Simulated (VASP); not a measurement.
**LuP: equation of state with PBE**

Crystal: LuP.

```xyz
2
Lattice="0.0000 2.7619 2.7619 2.7619 0.0000 2.7619 2.7619 2.7619 0.0000" Properties=species:S:1:pos:R:3 pbc="T T T"
Lu    0.0000    0.0000    0.0000
P     2.7619    2.7619    2.7619
```

The cell comes from a database or a generator and needn't be the stable form of this composition.

| Item | Value |
| --- | --- |
| Program | VASP 6.6.1 |
| Task | equation of state |
| Functional | PBE |
| Potentials or basis | VASP PAW PBE potentials, release 64 (Lu, P) |
| Cutoff | 520 eV |
| k mesh | 8 × 8 × 8 |
| Occupations | fermi-dirac, width 0.05 eV |
| Spin | no spin polarisation |

```json
{
  "Equilibrium volume": "21.17 Å³/atom",
  "Bulk modulus": "89 GPa",
  "Pressure derivative of the bulk modulus": "3.9"
}
```

Energy against volume, from the lowest point:
| volume (Å³/atom) | energy (meV/atom) |
| --- | --- |
| 19.803 | 27.10 |
| 20.224 | 12.45 |
| 20.646 | 3.59 |
| 21.067 | 0.00 |
| 21.488 | 1.18 |
| 21.910 | 6.71 |
| 22.331 | 16.13 |

All runs of the series together: 7.7 min on 1 thread of Intel(R) Xeon(R) Platinum 8488C (Sapphire Rapids), on a shared host.

Spin-orbit coupling is left out, which matters for the levels of Lu.
